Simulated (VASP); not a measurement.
# CrCl3 (R-3) in VASP: relaxation of cell and atoms with LDA+U

Aim: the relaxation of cell and atoms of CrCl3 with LDA+U.

All numbers are computed with VASP 6.6.1; they aren't measurements. Logs are shortened: lines on timing, memory, paths and dates and some standing lists are left out, and cuts for length are marked.

## (1) The cell of the first run

It takes space group R-3 (No. 148, trigonal). The conventional cell has a = 5.996 Å, b = 5.996 Å, c = 17.885 Å, α = 90.00°, β = 90.00°, γ = 120.00°. Cr (site symmetry 3) has 6 Cl at 2.35 Å within 3.1 Å. Within 3.2 Å of Cl (site symmetry 1) lie 2 Cr at 2.35 Å and 1 Cl at 3.18 Å.

## (2) Relaxation of cell and atoms, LDA+U, collinear spin, antiferromagnetic start

INCAR

```
SYSTEM = CrCl3
ALGO = Normal ; EDIFF = 1E-6
EDIFFG = -0.005 ; ENCUT = 600
GGA = CA ; IBRION = 2
ISIF = 3 ; ISMEAR = 0
ISPIN = 2 ; KPAR = 4
LASPH = .TRUE. ; LCHARG = .FALSE.
LDAU = .TRUE. ; LDAUJ = 0 0
LDAUL = 2 -1 ; LDAUPRINT = 1
LDAUTYPE = 2 ; LDAUU = 3.7 0
LMAXMIX = 4 ; LORBIT = 11
LREAL = .FALSE. ; LWAVE = .FALSE.
MAGMOM = 3 -3 0 0 0 0 0 0 ; NELM = 150
NSW = 80 ; PREC = Accurate
SIGMA = 0.02
```

KPOINTS

```
k-points
0
G
  6 6 6
  0 0 0
```

POSCAR

```
CrCl3
1.0
    2.9980550308      1.7309278791      5.9617363935
   -2.9980550308      1.7309278791      5.9617363935
    0.0000000000     -3.4618557582      5.9617363935
Cr Cl
2 6
Direct
    0.3334694100      0.3334694100      0.3334694100
    0.6665305900      0.6665305900      0.6665305900
    0.7189922000      0.0743753200      0.4306540800
    0.9256246800      0.5693459200      0.2810078000
    0.0743753200      0.4306540800      0.7189922000
    0.5693459200      0.2810078000      0.9256246800
    0.2810078000      0.9256246800      0.5693459200
    0.4306540800      0.7189922000      0.0743753200
```

Potentials or basis: VASP PAW LDA potentials, release 64 (Cr_pv, Cl).

Run with:

```console
$ cat potpaw_LDA.64/Cr_pv/POTCAR potpaw_LDA.64/Cl/POTCAR > POTCAR
$ mpirun -np 4 vasp_std > vasp.out
```

OUTCAR:

```text
SYSTEM = CrCl3
   EDIFF = 1E-6
   EDIFFG = -0.005
   ENCUT = 600
   GGA = CA
   IBRION = 2
   ISIF = 3
   ISMEAR = 0
   ISPIN = 2
   LASPH = .TRUE.
   LORBIT = 11
   LREAL = .FALSE.
   NELM = 150
   NSW = 80
   PREC = Accurate

 ion  position               nearest neighbor table
   1  0.333  0.333  0.333-   3 2.35   5 2.35   8 2.35   4 2.35   7 2.35   6 2.35
   2  0.667  0.667  0.667-   7 2.35   4 2.35   6 2.35   5 2.35   3 2.35   8 2.35
   3  0.719  0.074  0.431-   1 2.35   2 2.35
   4  0.926  0.569  0.281-   2 2.35   1 2.35
   5  0.074  0.431  0.719-   1 2.35   2 2.35
   6  0.569  0.281  0.926-   2 2.35   1 2.35
   7  0.281  0.926  0.569-   2 2.35   1 2.35
   8  0.431  0.719  0.074-   1 2.35   2 2.35

  LATTYP: Found a trigonal (rhomboedric) cell.
 ALAT       =     6.8939644702
 COS(alpha) =     0.6217568126

  Lattice vectors:

 A1 = (   2.9980550308,   1.7309278791,   5.9617363935)
 A2 = (  -2.9980550308,   1.7309278791,   5.9617363935)
 A3 = (   0.0000000000,  -3.4618557582,   5.9617363935)

Analysis of symmetry for initial positions (statically):
=====================================================================
 Subroutine PRICEL returns:
 Original cell was already a primitive cell.

 Routine SETGRP: Setting up the symmetry group for a
 trigonal (rhombohedral) supercell.

 Subroutine GETGRP returns: Found  6 space group operations
 (whereof  6 operations were pure point group operations)
 out of a pool of 12 trial point group operations.

The static configuration has the point symmetry S_6 .

Analysis of symmetry for dynamics (positions and initial velocities):
=====================================================================
 Subroutine PRICEL returns:
 Original cell was already a primitive cell.

 Routine SETGRP: Setting up the symmetry group for a
 trigonal (rhombohedral) supercell.

 Subroutine GETGRP returns: Found  6 space group operations
 (whereof  6 operations were pure point group operations)
 out of a pool of 12 trial point group operations.

The dynamic configuration has the point symmetry S_6 .

[... 425 lines left out ...]
  o =  0.3424  v =  0.5783 -0.8158 -0.0000  0.0000  0.0018  0.0000  0.0000  0.0000  0.0000  0.0000      0.0000  0.0000  0.0000  0.0000  0.0000  0.0000  0.0000  0.0000  0.0000  0.0000
  o =  0.9298  v = -0.0000 -0.0000  1.0000  0.0000 -0.0000  0.0000  0.0000  0.0000  0.0000  0.0000      0.0000  0.0000  0.0000  0.0000  0.0000  0.0000  0.0000  0.0000  0.0000  0.0000
  o =  0.9311  v = -0.0025 -0.0000  0.0000 -0.5783  0.8158  0.0000  0.0000  0.0000  0.0000  0.0000      0.0000  0.0000  0.0000  0.0000  0.0000  0.0000  0.0000  0.0000  0.0000  0.0000
  o =  0.9311  v =  0.8158  0.5783  0.0000 -0.0000  0.0025  0.0000  0.0000  0.0000  0.0000  0.0000      0.0000  0.0000  0.0000  0.0000  0.0000  0.0000  0.0000  0.0000  0.0000  0.0000

atom =   2  type =  1  l = 2

 onsite density matrix

spin component  1

  0.1012 -0.0763  0.0000 -0.0001  0.0000
 -0.0763  0.1551 -0.0000 -0.0000 -0.0001
  0.0000 -0.0000  0.0442  0.0000  0.0000
 -0.0001 -0.0000  0.0000  0.1551  0.0763
  0.0000 -0.0001  0.0000  0.0763  0.1012

spin component  2

  0.7342  0.2778  0.0000  0.0009  0.0000
  0.2778  0.5393  0.0000 -0.0000  0.0009
  0.0000  0.0000  0.9298 -0.0000  0.0000
  0.0009 -0.0000 -0.0000  0.5393 -0.2778
  0.0000  0.0009  0.0000 -0.2778  0.7342

 occupancies and eigenvectors

  o =  0.0442  v = -0.0000 -0.0000  1.0000  0.0000 -0.0000  0.0000  0.0000  0.0000  0.0000  0.0000      0.0000  0.0000  0.0000  0.0000  0.0000  0.0000  0.0000  0.0000  0.0000  0.0000
  o =  0.0472  v = -0.0010 -0.0001  0.0000 -0.5775  0.8164  0.0000  0.0000  0.0000  0.0000  0.0000      0.0000  0.0000  0.0000  0.0000  0.0000  0.0000  0.0000  0.0000  0.0000  0.0000
  o =  0.0472  v =  0.8164  0.5775  0.0000 -0.0001  0.0010  0.0000  0.0000  0.0000  0.0000  0.0000      0.0000  0.0000  0.0000  0.0000  0.0000  0.0000  0.0000  0.0000  0.0000  0.0000
  o =  0.2091  v =  0.0007 -0.0000 -0.0000 -0.8164 -0.5775  0.0000  0.0000  0.0000  0.0000  0.0000      0.0000  0.0000  0.0000  0.0000  0.0000  0.0000  0.0000  0.0000  0.0000  0.0000
  o =  0.2091  v = -0.5775  0.8164 -0.0000 -0.0000 -0.0007  0.0000  0.0000  0.0000  0.0000  0.0000      0.0000  0.0000  0.0000  0.0000  0.0000  0.0000  0.0000  0.0000  0.0000  0.0000
  o =  0.3424  v =  0.0000  0.0000  0.0000  0.0000  0.0000 -0.0018  0.0000 -0.0000  0.8158  0.5783      0.0000  0.0000  0.0000  0.0000  0.0000  0.0000  0.0000  0.0000  0.0000  0.0000
  o =  0.3424  v =  0.0000  0.0000  0.0000  0.0000  0.0000  0.5783 -0.8158 -0.0000  0.0000  0.0018      0.0000  0.0000  0.0000  0.0000  0.0000  0.0000  0.0000  0.0000  0.0000  0.0000
  o =  0.9298  v =  0.0000  0.0000  0.0000  0.0000  0.0000  0.0000  0.0000 -1.0000 -0.0000  0.0000      0.0000  0.0000  0.0000  0.0000  0.0000  0.0000  0.0000  0.0000  0.0000  0.0000
  o =  0.9311  v =  0.0000  0.0000  0.0000  0.0000  0.0000  0.0025  0.0000 -0.0000  0.5783 -0.8158      0.0000  0.0000  0.0000  0.0000  0.0000  0.0000  0.0000  0.0000  0.0000  0.0000
  o =  0.9311  v =  0.0000  0.0000  0.0000  0.0000  0.0000  0.8158  0.5783  0.0000 -0.0000  0.0025      0.0000  0.0000  0.0000  0.0000  0.0000  0.0000  0.0000  0.0000  0.0000  0.0000

 number of electron      66.0000000 magnetization      -0.0000000

 Free energy of the ion-electron system (eV)
  ---------------------------------------------------
  ext. energy  EPLUGINS =         0.00000000
  ---------------------------------------------------
  free energy    TOTEN  =       -38.63978272 eV

  energy without entropy =      -38.63978272  energy(sigma->0) =      -38.63978272

 E-fermi :   1.8024     XC(G=0):  -9.8171

 val. band max:        1.7065098352   @ k =   0.5000  -0.0000  -0.1667
 cond. band min:       4.3620998711   @ k =   0.5000  -0.1667  -0.3333
 fundamental gap:      2.6555900359
 Fermi energy:         1.8024284554

 spin component 1

 k-point     1 :       0.0000    0.0000    0.0000
  band No.  band energies     occupation
      1     -41.4011      1.00000
      2     -41.4011      1.00000
      3     -41.3930      1.00000
      4     -38.6321      1.00000
      5     -38.6321      1.00000
      6     -38.6217      1.00000
[... 2046 lines left out ...]
  FREE ENERGIE OF THE ION-ELECTRON SYSTEM (eV)
  ---------------------------------------------------
  free  energy   TOTEN  =       -38.6397827181 eV

  energy  without entropy=      -38.6397827181  energy(sigma->0) =      -38.63978272

 reached required accuracy - stopping structural energy minimisation

 total charge

# of ion       s       p       d       tot
------------------------------------------
    1        0.284   6.302   4.007  10.593
    2        0.284   6.302   4.007  10.593
    3        1.601   3.507   0.000   5.107
    4        1.601   3.507   0.000   5.107
    5        1.601   3.507   0.000   5.107
    6        1.601   3.507   0.000   5.107
    7        1.601   3.507   0.000   5.107
    8        1.601   3.507   0.000   5.107
--------------------------------------------------
tot         10.172  33.645   8.014  51.830

 magnetization (x)

# of ion       s       p       d       tot
------------------------------------------
    1        0.017   0.020   2.913   2.950
    2       -0.017  -0.020  -2.913  -2.950
    3       -0.000   0.000   0.000   0.000
    4        0.000  -0.000   0.000  -0.000
    5       -0.000   0.000   0.000   0.000
    6        0.000  -0.000   0.000  -0.000
    7        0.000  -0.000   0.000  -0.000
    8       -0.000   0.000   0.000   0.000
--------------------------------------------------
tot          0.000   0.000   0.000   0.000
```

OSZICAR:

```text
N       E                     dE             d eps       ncg     rms          rms(c)
DAV:   1     0.714182196296E+03    0.71418E+03   -0.35782E+04  6904   0.176E+03
DAV:   2     0.498625732955E+02   -0.66432E+03   -0.63709E+03  6965   0.406E+02
[... 203 lines left out ...]
DAV:   1    -0.386400163974E+02   -0.28389E-03   -0.28525E-02  6240   0.107E+00    0.205E-01
DAV:   2    -0.386398639234E+02    0.15247E-03   -0.16962E-03  6412   0.319E-01    0.131E-01
DAV:   3    -0.386398161225E+02    0.47801E-04   -0.16041E-04  7365   0.120E-01    0.543E-02
DAV:   4    -0.386397884829E+02    0.27640E-04   -0.35283E-05  7508   0.426E-02    0.462E-02
DAV:   5    -0.386397848253E+02    0.36576E-05   -0.75672E-06  7201   0.167E-02    0.294E-02
DAV:   6    -0.386397829337E+02    0.18916E-05   -0.35733E-06  6077   0.139E-02    0.874E-03
DAV:   7    -0.386397827181E+02    0.21562E-06   -0.14978E-06  3712   0.110E-02
  22 F= -.38639783E+02 E0= -.38639783E+02  d E =-.880136E-04  mag=    -0.0000
```

Wall time 51 min (4 MPI ranks of Intel Xeon Platinum 8488C (Sapphire Rapids), shared host); peak memory 0.76 GiB.

What came out:

- Free energy: -38.6398 eV
- Relaxed volume: 20.93 Å³/atom
- Relaxed cell: a = 6.555 Å, b = 6.555 Å, c = 6.555 Å, α = 53.19°, β = 53.19°, γ = 53.19°
- Space group after relaxing (to 0.1 Å): R-3 (No. 148)
- Energy gained by relaxing: 11.4 meV/atom
- Ionic steps: 22
- Pressure after relaxing: 0.0 GPa
- Band gap on the k mesh: 2.66 eV (least direct gap 2.69 eV)
- Net moment: 0.00 μB per cell
- Site moments: Cr +2.95, -2.95; Cl +0.00, -0.00 (each value once) μB
- Valence electrons inside the program's atomic spheres: Cr 10.59; Cl 5.11

Forces in eV/Å, atoms in the order of the input:
```
Cr   0.000  0.000  0.001
Cr   0.000  0.000 -0.001
Cl  -0.001  0.000 -0.002
Cl   0.000 -0.001  0.002
Cl   0.000  0.001 -0.002
Cl  -0.001  0.001  0.002
Cl   0.001  0.000  0.002
Cl   0.001 -0.001 -0.002
```

Step by step:
| step | energy change (eV) | largest force (eV/Å) | pressure (GPa) | volume (Å³) |
| --- | --- | --- | --- | --- |
| 1 | 0.0000 | 0.1567 | -2.18 | 185.63 |
| 2 | -0.0307 | 0.3503 | 1.00 | 177.26 |
| 3 | -0.0421 | 0.1700 | -0.13 | 180.04 |
| 4 | -0.0500 | 0.1404 | -0.10 | 179.02 |
| 5 | -0.0599 | 0.0871 | -0.11 | 177.02 |
| 6 | -0.0566 | 0.0733 | -0.04 | 173.06 |
| 7 | -0.0623 | 0.0566 | -0.09 | 175.43 |
| 8 | -0.0709 | 0.0358 | -0.07 | 173.91 |
| 9 | -0.0844 | 0.0524 | 0.03 | 169.36 |
| 10 | -0.0846 | 0.0626 | 0.04 | 168.74 |
| 11 | -0.0875 | 0.0526 | -0.10 | 168.60 |
| 12 | -0.0884 | 0.0983 | -0.23 | 168.46 |
| 13 | -0.0896 | 0.0870 | -0.09 | 168.02 |
| 14 | -0.0904 | 0.0681 | 0.15 | 167.26 |
| 15 | -0.0912 | 0.0235 | 0.07 | 167.36 |
| 16 | -0.0913 | 0.0112 | -0.01 | 167.44 |
| 17 | -0.0913 | 0.0084 | -0.03 | 167.42 |
| 18 | -0.0913 | 0.0079 | 0.01 | 167.41 |
| 19 | -0.0913 | 0.0078 | 0.01 | 167.42 |
| 20 | -0.0913 | 0.0080 | 0.00 | 167.42 |
| 21 | -0.0914 | 0.0064 | 0.00 | 167.42 |
| 22 | -0.0914 | 0.0022 | 0.03 | 167.41 |

Final structure:
```cif
data_structure
_symmetry_space_group_name_H-M 'P 1'
_symmetry_Int_Tables_number 1
_cell_length_a 6.5555
_cell_length_b 6.5555
_cell_length_c 6.5555
_cell_angle_alpha 53.186
_cell_angle_beta 53.186
_cell_angle_gamma 53.186
_cell_volume 167.41
loop_
_atom_site_label
_atom_site_type_symbol
_atom_site_fract_x
_atom_site_fract_y
_atom_site_fract_z
_atom_site_occupancy
Cr1 Cr 0.33353 0.33353 0.33353 1
Cr2 Cr 0.66647 0.66647 0.66647 1
Cl1 Cl 0.72900 0.07842 0.43013 1
Cl2 Cl 0.92158 0.56987 0.27100 1
Cl3 Cl 0.07842 0.43013 0.72900 1
Cl4 Cl 0.56987 0.27100 0.92158 1
Cl5 Cl 0.27100 0.92158 0.56987 1
Cl6 Cl 0.43013 0.72900 0.07842 1
```

Eigenvalues of the final occupation matrices:
```tsv
site	spin	trace	eigenvalues
site 1 d	1	3.48	0.34 0.34 0.93 0.93 0.93
site 1 d	2	0.56	0.04 0.05 0.05 0.21 0.21
site 2 d	1	0.56	0.04 0.05 0.05 0.21 0.21
site 2 d	2	3.48	0.34 0.34 0.93 0.93 0.93
```
